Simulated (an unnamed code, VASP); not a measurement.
**Cross-check of Ba2TeSe between VASP and the unnamed code**

Wanted: the spread between two codes on one cell, functional and k mesh. The cell is invented: As first built, before any earlier steps moved the atoms: it takes the TePb2Se structure with some of its atoms replaced by other elements, volume scaled by an estimate. It may not be a known or stable phase. The cell comes out of the VASP series on this material, whose earlier steps may have relaxed, scaled or displaced it; both programs get it as it stands.

Method: plane waves, with VASP 6.6.1 beside it; band structure at RPBE, single point at RPBE and electric field gradients at RPBE, in the unnamed code.

## Step 1: The structure

It takes space group R-3m (No. 166, trigonal). Conventional cell: a = 4.932 Å, b = 4.932 Å, c = 24.229 Å, α = 90.00°, β = 90.00°, γ = 120.00°. Nearest to Ba lie 3 Se at 3.43 Å and 3 Te at 3.56 Å. Te has 6 Ba at 3.56 Å nearest. Se has 6 Ba at 3.43 Å nearest. As first built, before any earlier steps moved the atoms: sites of the TePb2Se structure (space group 166) filled with other elements, volume scaled by an estimate. Farther neighbours and most contacts between anions are not listed.

As a file:

```cif
data_structure
_symmetry_space_group_name_H-M 'P 1'
_symmetry_Int_Tables_number 1
_cell_length_a 8.5637
_cell_length_b 8.5637
_cell_length_c 8.5637
_cell_angle_alpha 33.474
_cell_angle_beta 33.474
_cell_angle_gamma 33.474
_cell_volume 170.15
loop_
_atom_site_label
_atom_site_type_symbol
_atom_site_fract_x
_atom_site_fract_y
_atom_site_fract_z
_atom_site_occupancy
Ba1 Ba 0.74535 0.74535 0.74535 1
Ba2 Ba 0.25465 0.25465 0.25465 1
Te3 Te 0.50000 0.50000 0.50000 1
Se4 Se 0.00000 0.00000 0.00000 1
```

## Step 2: VASP: band structure, RPBE

Levels along a path test the potential and the projectors away from the mesh points.

Lines of VASP's logs that name or quote its potential files are left out.

The input, INCAR:

```
SYSTEM = Ba2TeSe
PREC = Accurate
ENCUT = 400
EDIFF = 1E-06
NELM = 100
ISMEAR = 0
SIGMA = 0.05
LREAL = .FALSE.
ALGO = Normal
GGA = RP
NBANDS = 30
LORBIT = 11
LWAVE = .FALSE.
LCHARG = .FALSE.
KPAR = 2
```

The input, POSCAR:

```
Ba2TeSe
1.0
    2.4661263638      1.4238183138      8.0763280829
   -2.4661263638      1.4238183138      8.0763280829
    0.0000000000     -2.8476366275      8.0763280829
Ba Te Se
2 1 1
Direct
    0.7453535018      0.7453535018      0.7453535018
    0.2546464982      0.2546464982      0.2546464982
    0.5000000000      0.5000000000      0.5000000000
    0.0000000000      0.0000000000      0.0000000000
```

The input, KPOINTS:

```
Automatic mesh
0
Gamma
5 5 5
0 0 0
```

The input, KPOINTS_OPT:

```
Line mode
16
Line-mode
Reciprocal
  0.00000000   0.00000000   0.00000000 GAMMA
  0.50000000   0.00000000   0.00000000 L

  0.50000000   0.00000000   0.00000000 L
  0.50000000   0.18738668  -0.18738668 B1

  0.81261332   0.50000000   0.18738668 B
  0.50000000   0.50000000   0.50000000 Z

  0.50000000   0.50000000   0.50000000 Z
  0.00000000   0.00000000   0.00000000 GAMMA

  0.00000000   0.00000000   0.00000000 GAMMA
  0.34369334   0.00000000  -0.34369334 X

  0.65630666   0.34369334   0.00000000 Q
  0.50000000   0.50000000   0.00000000 F

  0.50000000   0.50000000   0.00000000 F
  0.65630666   0.65630666   0.18738668 P1

  0.65630666   0.65630666   0.18738668 P1
  0.50000000   0.50000000   0.50000000 Z

  0.50000000   0.00000000   0.00000000 L
  0.81261332   0.34369334   0.34369334 P
```

The projector-augmented-wave data sets are Ba_sv, Te and Se (PBE family, release 64).

Started as:

```sh
> mpirun -np 2 vasp_std
```

Numbers of over 12 decimals in the logs are rounded to 6 here.

Output:

```text
[banner, memory and clock lines left out]
running    2 mpi-ranks, on    1 nodes
 distrk:  each k-point on    1 cores,    2 groups
 distr:  one band on    1 cores,    1 groups

 POSCAR found type information on POSCAR BaTeSe
 POSCAR found :  3 types and       4 ions
|                                                                             |
|               ----> ADVICE to this user running VASP <----                  |
|                                                                             |
|     You enforced a specific xc type in the INCAR file but a different       |
|     [... a line on the potential file left out ...]
|     I HOPE YOU KNOW WHAT YOU ARE DOING!                                     |
|                                                                             |

 LDA part: xc-table for (Slater+PW92), standard interpolation
 POSCAR, INCAR and KPOINTS ok, starting setup
 FFT: planning ... GRIDC
 FFT: planning ... GRID_SOFT
 FFT: planning ... GRID
 WAVECAR not read
 entering main loop
       N       E                     dE             d eps       ncg     rms          rms(c)
DAV:   1     0.172117464080E+03    0.17212E+03   -0.10778E+04  1140   0.722E+02
DAV:   2    -0.525385396593E+01   -0.17737E+03   -0.16615E+03  1534   0.164E+02
DAV:   3    -0.169455073710E+02   -0.11692E+02   -0.11597E+02  1502   0.430E+01
DAV:   4    -0.173387100342E+02   -0.39320E+00   -0.39252E+00  1732   0.670E+00
DAV:   5    -0.173408823425E+02   -0.21723E-02   -0.21722E-02  1452   0.554E-01    0.515E+00
DAV:   6    -0.169162002110E+02    0.42468E+00   -0.49259E-01  1460   0.286E+00    0.332E+00
DAV:   7    -0.169596997873E+02   -0.43500E-01   -0.44202E-01  1510   0.242E+00    0.145E+00
DAV:   8    -0.169912650573E+02   -0.31565E-01   -0.59380E-02  1296   0.108E+00    0.342E-01
DAV:   9    -0.169962139683E+02   -0.49489E-02   -0.77814E-03  1456   0.434E-01    0.157E-01
DAV:  10    -0.169990868766E+02   -0.28729E-02   -0.30838E-03  1314   0.226E-01    0.656E-02
DAV:  11    -0.169999169918E+02   -0.83012E-03   -0.11248E-03  1452   0.135E-01    0.448E-02
DAV:  12    -0.169999779058E+02   -0.60914E-04   -0.13148E-04  1492   0.437E-02    0.209E-02
DAV:  13    -0.169999904794E+02   -0.12574E-04   -0.37881E-05  1338   0.214E-02    0.507E-03
DAV:  14    -0.169999914265E+02   -0.94710E-06   -0.99484E-07  1302   0.375E-03
   1 F= -.16999991E+02 E0= -.16999991E+02  d E =-.411164E-17
 Start KPOINTS_OPT (optional k-point list driver)
k-point batch [1-19\144]
       N       E                     dE             ncg
DAV:   1    -0.130505690679E+04   -0.89135E+04     1140
DAV:   2    -0.462889695374E+04   -0.33238E+04     1550
DAV:   3    -0.485560066031E+04   -0.22670E+03     1490
DAV:   4    -0.486456612104E+04   -0.89655E+01     1706
DAV:   5    -0.486463868082E+04   -0.72560E-01     1448
DAV:   6    -0.486464105838E+04   -0.23776E-02     1582
DAV:   7    -0.486464115515E+04   -0.96763E-04     1386
DAV:   8    -0.486464116157E+04   -0.64283E-05     1050
DAV:   9    -0.486464116170E+04   -0.12620E-06      860
[...]
k-point batch [134-144\144]
       N       E                     dE             ncg
DAV:   1     0.338708851171E+04   -0.87594E+04      660
DAV:   2     0.147525051041E+04   -0.19118E+04      886
DAV:   3     0.134303110207E+04   -0.13222E+03      892
DAV:   4     0.133821791194E+04   -0.48132E+01     1034
DAV:   5     0.133818525478E+04   -0.32657E-01      848
DAV:   6     0.133818473074E+04   -0.52404E-03      994
DAV:   7     0.133818472549E+04   -0.52509E-05      816
DAV:   8     0.133818472533E+04   -0.16055E-06      698
```

OUTCAR, selected parts (step 2):

```text
ion  position               nearest neighbor table
   1  0.745  0.745  0.745-   4 3.43   4 3.43   4 3.43   3 3.56   3 3.56   3 3.56
   2  0.255  0.255  0.255-   4 3.43   4 3.43   4 3.43   3 3.56   3 3.56   3 3.56
   3  0.500  0.500  0.500-   2 3.56   1 3.56   2 3.56   2 3.56   1 3.56   1 3.56
   4  0.000  0.000  0.000-   1 3.43   2 3.43   1 3.43   1 3.43   2 3.43   2 3.43

  LATTYP: Found a trigonal (rhomboedric) cell.
 ALAT       =     8.5636506897
 COS(alpha) =     0.8341395806

 Subroutine GETGRP returns: Found 12 space group operations
 (whereof 12 operations were pure point group operations)

The static configuration has the point symmetry D_3d.

 Found     19 irreducible k-points:

   k-points           NKPTS =     19   k-points in BZ     NKDIM =     19   number of bands    NBANDS=     30

   dimension x,y,z NGX =    56 NGY =   56 NGZ =   56
   dimension x,y,z NGXF=   112 NGYF=  112 NGZF=  112

   ENCUT  =  400.0 eV  29.40 Ry    5.42 a.u.  13.97 13.97 13.97*2*pi/ulx,y,z

   NELECT =      32.0000    total number of electrons

 k-points in reciprocal lattice and weights: Automatic mesh
   0.00000000  0.00000000  0.00000000       0.008
   0.20000000  0.00000000  0.00000000       0.048
   0.40000000 -0.00000000  0.00000000       0.048
   0.20000000  0.20000000  0.00000000       0.048
   0.40000000  0.20000000  0.00000000       0.096
  -0.40000000  0.20000000  0.00000000       0.096
  -0.20000000  0.20000000  0.00000000       0.048
   0.40000000  0.40000000  0.00000000       0.048
  -0.40000000  0.40000000  0.00000000       0.048
[...]
0.40000000  0.40000000  0.40000000       0.016
  -0.40000000  0.40000000  0.40000000       0.048

 average (electrostatic) potential at core
       1 -37.7938       2 -37.7938       3 -90.9137       4 -54.9440

 E-fermi :   1.8802

 k-point     1 :       0.0000    0.0000    0.0000
  band No.  band energies     occupation
    ...
     12       0.4629      2.00000
     13       0.4629      2.00000
     14       1.4835      2.00000
     15       1.5959      2.00000
     16       1.5959      2.00000
     17       4.3105      0.00000
     18       4.8099      0.00000
     19       4.8099      0.00000
     20       4.8114      0.00000
     21       5.4038      0.00000
    ...

 k-point     2 :       0.2000    0.0000    0.0000
  band No.  band energies     occupation
    ...
     12       0.4437      2.00000
     13       0.5253      2.00000
     14       0.7966      2.00000
     15       1.2118      2.00000
     16       1.3738      2.00000
     17       4.5543      0.00000
     18       4.9744      0.00000
     19       5.4521      0.00000
     20       5.4602      0.00000
     21       5.6610      0.00000
    ...

 k-point     3 :       0.4000   -0.0000    0.0000
  band No.  band energies     occupation
    ...
     12       0.2412      2.00000
     13       0.6078      2.00000
     14       0.6238      2.00000
     15       0.8057      2.00000
     16       1.1061      2.00000
     17       4.3881      0.00000
     18       4.8087      0.00000
     19       6.1235      0.00000
     20       6.3911      0.00000
     21       6.5425      0.00000
    ...

  Total       -0.0058732     -0.0058732      0.0232494      0.0000000      0.0000000      0.0000000
  in kB       -0.0553033     -0.0553033      0.2189211      0.0000000      0.0000000      0.0000000
  external PRESSURE =       0.0361048 kB  Pullay stress =       0.0000000 kB

  energy-cutoff  :      400.00
  volume of cell :      170.15
      direct lattice vectors                 reciprocal lattice vectors
     2.466126364  1.423818314  8.076328083     0.202747113  0.117056134  0.041272882
    -2.466126364  1.423818314  8.076328083    -0.202747113  0.117056134  0.041272882
     0.000000000 -2.847636628  8.076328083     0.000000000 -0.234112267  0.041272882

 POSITION                                       TOTAL-FORCE (eV/Angst)
 -----------------------------------------------------------------------------------
      0.00000      0.00000     18.05916         0.000000      0.000000      0.008601
      0.00000      0.00000      6.16983         0.000000     -0.000000     -0.008601
      0.00000      0.00000     12.11449        -0.000000     -0.000000      0.000000
      0.00000      0.00000      0.00000         0.000000      0.000000      0.000000
 -----------------------------------------------------------------------------------
    total drift:                               -0.000000     -0.000000      0.000000

  FREE ENERGIE OF THE ION-ELECTRON SYSTEM (eV)
  ---------------------------------------------------
  free  energy   TOTEN  =       -16.9999914265 eV

  energy  without entropy=      -16.9999914265  energy(sigma->0) =      -16.99999143

 total charge
# of ion       s       p       d       tot
------------------------------------------
    1        2.008   5.625   0.235   7.869
    2        2.008   5.625   0.235   7.869
    3        1.335   2.129   0.003   3.466
    4        1.432   2.421   0.002   3.855
--------------------------------------------------
tot          6.783  15.800   0.475  23.058

[... 3 further parts left out ...]
```

The run ends at a pressure of 0.00 GPa, with forces up to 0.0086 eV/Å.

## Step 3: unnamed code: band structure, RPBE

The unnamed code runs on its default PAW (the set named soft_2) files.

The same cell, functional, mesh and smearing now go to the unnamed code, which takes its cutoff from its data sets.

The input, input.yaml:

```yaml
crystal:
  lattice:
    - [2.4661263638, 1.4238183138, 8.0763280829]
    - [-2.4661263638, 1.4238183138, 8.0763280829]
    - [0.0, -2.8476366275, 8.0763280829]
  atoms:
    - { symbol: Ba, position: [0.7453535018, 0.7453535018, 0.7453535018] }
    - { symbol: Ba, position: [0.2546464982, 0.2546464982, 0.2546464982] }
    - { symbol: Te, position: [0.5, 0.5, 0.5] }
    - { symbol: Se, position: [0.0, 0.0, 0.0] }
hamiltonian:
  xc: rpbe
  pseudopotentials: { kind: paw }
kpoints:
  mp_grid: { grid: [5, 5, 5] }
  band_path:
    path:
      - [0.0, 0.0, 0.0]
      - [0.13333, 0.0, 0.0]
      - [0.3, 0.0, 0.0]
      - [0.46667, 0.0, 0.0]
      - [0.5, 0.03748, -0.03748]
      - [0.5, 0.09994, -0.09994]
      - [0.5, 0.1624, -0.1624]
      - [0.77093, 0.5, 0.22907]
      - [0.66673, 0.5, 0.33327]
      - [0.56252, 0.5, 0.43748]
      - [0.46667, 0.46667, 0.46667]
      - [0.3, 0.3, 0.3]
      - [0.13333, 0.13333, 0.13333]
      - [0.0, 0.0, 0.0]
      - [0.11456, 0.0, -0.11456]
      - [0.20622, 0.0, -0.20622]
      - [0.32078, 0.0, -0.32078]
      - [0.62505, 0.37495, 0.0]
      - [0.57294, 0.42706, 0.0]
      - [0.52084, 0.47916, 0.0]
      - [0.5, 0.5, 0.0]
      - [0.52084, 0.52084, 0.02498]
      - [0.57294, 0.57294, 0.08745]
      - [0.62505, 0.62505, 0.14991]
      - [0.64589, 0.64589, 0.20823]
      - [0.59378, 0.59378, 0.31243]
      - [0.54168, 0.54168, 0.41664]
      - [0.5, 0.0, 0.0]
      - [0.6042, 0.11456, 0.11456]
      - [0.70841, 0.22913, 0.22913]
      - [0.81261, 0.34369, 0.34369]
    npoints: 1
scf:
  occupations: { method: gaussian, width: 0.05 }
  n_extra_bands: 8
output:
  forces: true
  stress: true
  eigenvalues: true
```

Started as:

```sh
> dft run input.yaml --threads 2 --pin off --max-ram 4608MiB --backend cpu --events-out ev --progress --plain --runs-dir out
```

Output:

```text
basis.fft_grid_basis auto: the FFT boxes are laid along the combinations [[1, 0, -1], [0, 1, -1], [0, 0, 1]] of the cell's own vectors, 4.932, 4.932 and 8.564 Å long. The dense box has 36×36×60 points. Along the cell's own vectors, as sized, it would have 60×60×60, 2.78 times as many. Of the 12 symmetry operations that the crystal satisfies within crystal.symmetry.tolerance (time reversal apart; of a slab, those that [...]
scf.n_extra_bands = 8 over 26 filled bands (N_el = 52.0): the run solves 34 bands
Engine: dft, aarch64-unknown-linux-gnu
Pseudopotentials: kind: paw
Pseudopotential: Ba, paw, valence charge 10, recommended cutoff 420 eV (normal), Ba.paw
Pseudopotential: Te, paw, valence charge 16, recommended cutoff 420 eV (normal), Te.paw
Pseudopotential: Se, paw, valence charge 16, recommended cutoff 420 eV (normal), Se.paw
Functional definition: RPBE
  parameter kappa = 0.804
  parameter beta = 0.066725
  exchange = rpbe_x(kappa = kappa, mu = beta*pi^2/3)
  correlation = pbe_c(beta = beta)
Crystal: 4 atoms, lattice volume = 170.151 Å³
Basis set: ecut = 420 eV, 3333 PW (Γ), FFT grids on a1−a3, a2−a3, a3, exchange–correlation on 72×72×120 points (8 copies of the dense FFT grid, shifted against one another)
Bands: 34, of which v1, the nominal top of the filled ones, is band 26 counted from 1 (25 counted from 0)
Symmetry: 12 space group operations
Space group: R-3m (ITA 166), of the structure as read, at distance tolerance 5.5e-5 Å
k-points: 19 of 125
Non-local potential: Ba, projectors of the file, l = 0: 3, l = 1: 2, l = 2: 2, l = 3: 2
Non-local potential: Te, projectors of the file, l = 0: 2, l = 1: 2, l = 2: 2, l = 3: 2
Non-local potential: Se, projectors of the file, l = 0: 2, l = 1: 2, l = 2: 3, l = 3: 1
PAW form: soft (Blöchl's): semilocal exchange-correlation on the pseudo side does not see the compensation charge
PAW frozen core: Ba, regenerated for the run's functional, and the local potential with it (the file was generated under x = pbe(κ = 0.804, μ = 0.219515), c = pbe(β = 0.066725))
PAW frozen core: Te, regenerated for the run's functional, and the local potential with it (the file was generated under x = pbe(κ = 0.804, μ = 0.219515), c = pbe(β = 0.066725))
PAW frozen core: Se, regenerated for the run's functional, and the local potential with it (the file was generated under x = pbe(κ = 0.804, μ = 0.219515), c = pbe(β = 0.066725))
PAW one-centre angular grid: Ba, 194 points (default); XC on 64 Gauss nodes
PAW one-centre angular grid: Te, 590 points (default); XC on 64 Gauss nodes
PAW one-centre angular grid: Se, 590 points (default); XC on 64 Gauss nodes
Initial density: superposition of atomic densities (neutral atoms: chi_scale 0, normalization atom), corrected by the library's trained network
Initial wavefunctions: pseudopotential atomic-orbital guess
Functional: x = rpbe, c = pbe(β = 0.066725)
SCF iter   1: F=—  HF=-24390.108944 eV  |F-HF|=—  |Δ(HF+E_count)|=         —  Δρ=1.32e-3  dr2=3.17e-3  ethr=1.77e-3  ⟨swp⟩=10.7  Hψ=3514  notcnv=0  defer=4
preconditioner: auto → Resta (q_TF=auto, 2.239 Å⁻¹)  ε∞=2.7  [insulator: Δε(μ)=2.023 eV  Ē_g=11.416 eV  σ=0.050 eV  W_gap=1.00  n_scr=28 (ndim 8)  ℏωp=15.1 eV  f_vac=0.026  D(μ)=0.00/eV (n_scr^D=0)  ε∞_Penn≈2.7]
SCF iter   2: F=—  HF=-24390.109847 eV  |F-HF|=—  |Δ(HF+E_count)|=   9.03e-4  Δρ=8.10e-4  dr2=9.77e-4  ethr=6.10e-6  ⟨swp⟩=2.3  Hψ=1340  notcnv=0  defer=13
SCF iter   3: F=—  HF=-24390.110542 eV  |F-HF|=—  |Δ(HF+E_count)|=   6.95e-4  Δρ=2.72e-4  dr2=2.32e-4  ethr=1.88e-6  ⟨swp⟩=2.7  Hψ=1136  notcnv=0  defer=13
SCF iter   4: F=—  HF=-24390.110648 eV  |F-HF|=—  |Δ(HF+E_count)|=   1.06e-4  Δρ=7.27e-5  dr2=1.61e-5  ethr=4.46e-7  ⟨swp⟩=2.0  Hψ=1097  notcnv=0  defer=13
SCF iter   5: F=—  HF=-24390.110675 eV  |F-HF|=—  |Δ(HF+E_count)|=   2.69e-5  Δρ=3.66e-5  dr2=3.25e-6  ethr=3.09e-8  ⟨swp⟩=2.0  Hψ=1097  notcnv=0  defer=13
SCF iter   6: F=—  HF=-24390.110684 eV  |F-HF|=—  |Δ(HF+E_count)|=   9.49e-6  Δρ=1.06e-5  dr2=2.79e-7  ethr=6.26e-9  ⟨swp⟩=2.0  Hψ=1097  notcnv=0  defer=13
SCF iter   7: F=-24390.110685 eV  HF=-24390.110685 eV  |F-HF|=3.92e-8  |Δ(HF+E_count)|=   1.04e-6  Δρ=2.76e-6  dr2=1.84e-8  ethr=1.92e-10  ⟨swp⟩=11.1  Hψ=3948  notcnv=0
SCF 1 converged in 7 iterations: F = -24390.110685 eV  dr2 = 1.84e-8
  greatest PAW one-centre occupation: 1.000 electrons in one spin orbital (limit 2), on the Se atom at site 3 (counted from 0), in its partial waves of l = 2
NSCF: frozen V_eff on 31 k-points
SCF converged after 7 iterations
Free energy (F): -24390.110685 eV
Harris-Foulkes:  -24390.110685 eV  (|F-HF|=3.92e-8)
Internal energy: -24390.110685 eV  (E = F + TS)
E sigma→0 (E₀):  -24390.110685 eV
Fermi energy:    6.879033 eV
--- Per-component energies (eV) ---
  E_band       = -803.775159
  E_kinetic    = 634.985315
  E_local      = -5104.195439  (includes V_loc(G=0)·N_el)
  E_nonlocal   = -796.421251
  E_hartree    = 2582.927933
  E_xc         = -567.060704
  E_vxc        = -474.649538  (∫ρ·V_xc dr)
  E_paw        = -17058.140806  (= ΣΔE_a)
  E_vpaw       = -229.353328  (= ΣTr[D̂ρ^β])
  E_aug_tail   = -0.000757  (compensation charges beyond the density's cutoff)
  E_ewald      = -4081.791498
  E_core_change = -0.413478  (= ΣΔE_core)
  E_smearing   = -0.000000  (= −TS)
  E_closure    = 0.000000  (closes the sum)
  Σ components = -24390.110685   (vs F -24390.110685, Δ=0.00e0)
--- Forces (eV/Å), atoms counted from 1 ---
  atom   1  Ba     0.00000000     0.00000000     0.00670536
  atom   2  Ba     0.00000000    -0.00000000    -0.00670536
  atom   3  Te     0.00000000    -0.00000000    -0.00000000
  atom   4  Se    -0.00000000     0.00000000     0.00000000
  max |Σ_I F_I| component: 3.37e-29 eV/Å
--- Stress (GPa, compression-positive) ---
       -0.300798       0.000000       0.000000
        0.000000      -0.300798       0.000000
        0.000000       0.000000      -0.273111
  P = ⅓ Tr σ = -0.2916 GPa (-2.916 kbar)
--- Band table (eV; the first three rows and the last of 19) ---
  k-point 0: bands = [... 22 lower, 4.7834, 5.7542, 5.8694, 5.8694, 8.6469, 9.1547, 9.1556, 9.1556, ... 4 higher]
  k-point 1: bands = [... 22 lower, 4.8426, 5.1127, 5.5028, 5.6657, 8.8832, 9.3027, 9.7760, 9.7763, ... 4 higher]
  k-point 2: bands = [... 22 lower, 4.9209, 4.9465, 5.1195, 5.4160, 8.7080, 9.1129, 10.4225, 10.6911, ... 4 higher]
  k-point 18: bands = [... 22 lower, 4.8839, 5.3208, 5.4394, 5.5961, 8.4857, 9.4411, 9.6994, 9.8357, ... 4 higher]
```

It took 6.2 s on 2 threads of Arm Neoverse V1, shared host; peak memory 0.49 GiB; 12 s of CPU time.

Reading the cycles: dr2 is the Hartree energy of the density residual (eV), the measure of convergence; HF is the Harris–Foulkes estimate of the energy, which meets the free energy F at convergence.

(Continued in part 2 of 2.)

[Lines on the potential files, build, host, timing and source positions are cut from VASP's logs without a mark.]

[Logs are printed without paths, hosts, clocks, repeated set-up lines and the standing remarks that a program may print on its own settings, such as how far it seeks lower states.]

[Hosts, paths, dates, database ids (printed as entryN), source tags and the programs' standing remarks are cut or masked in the printed files.]
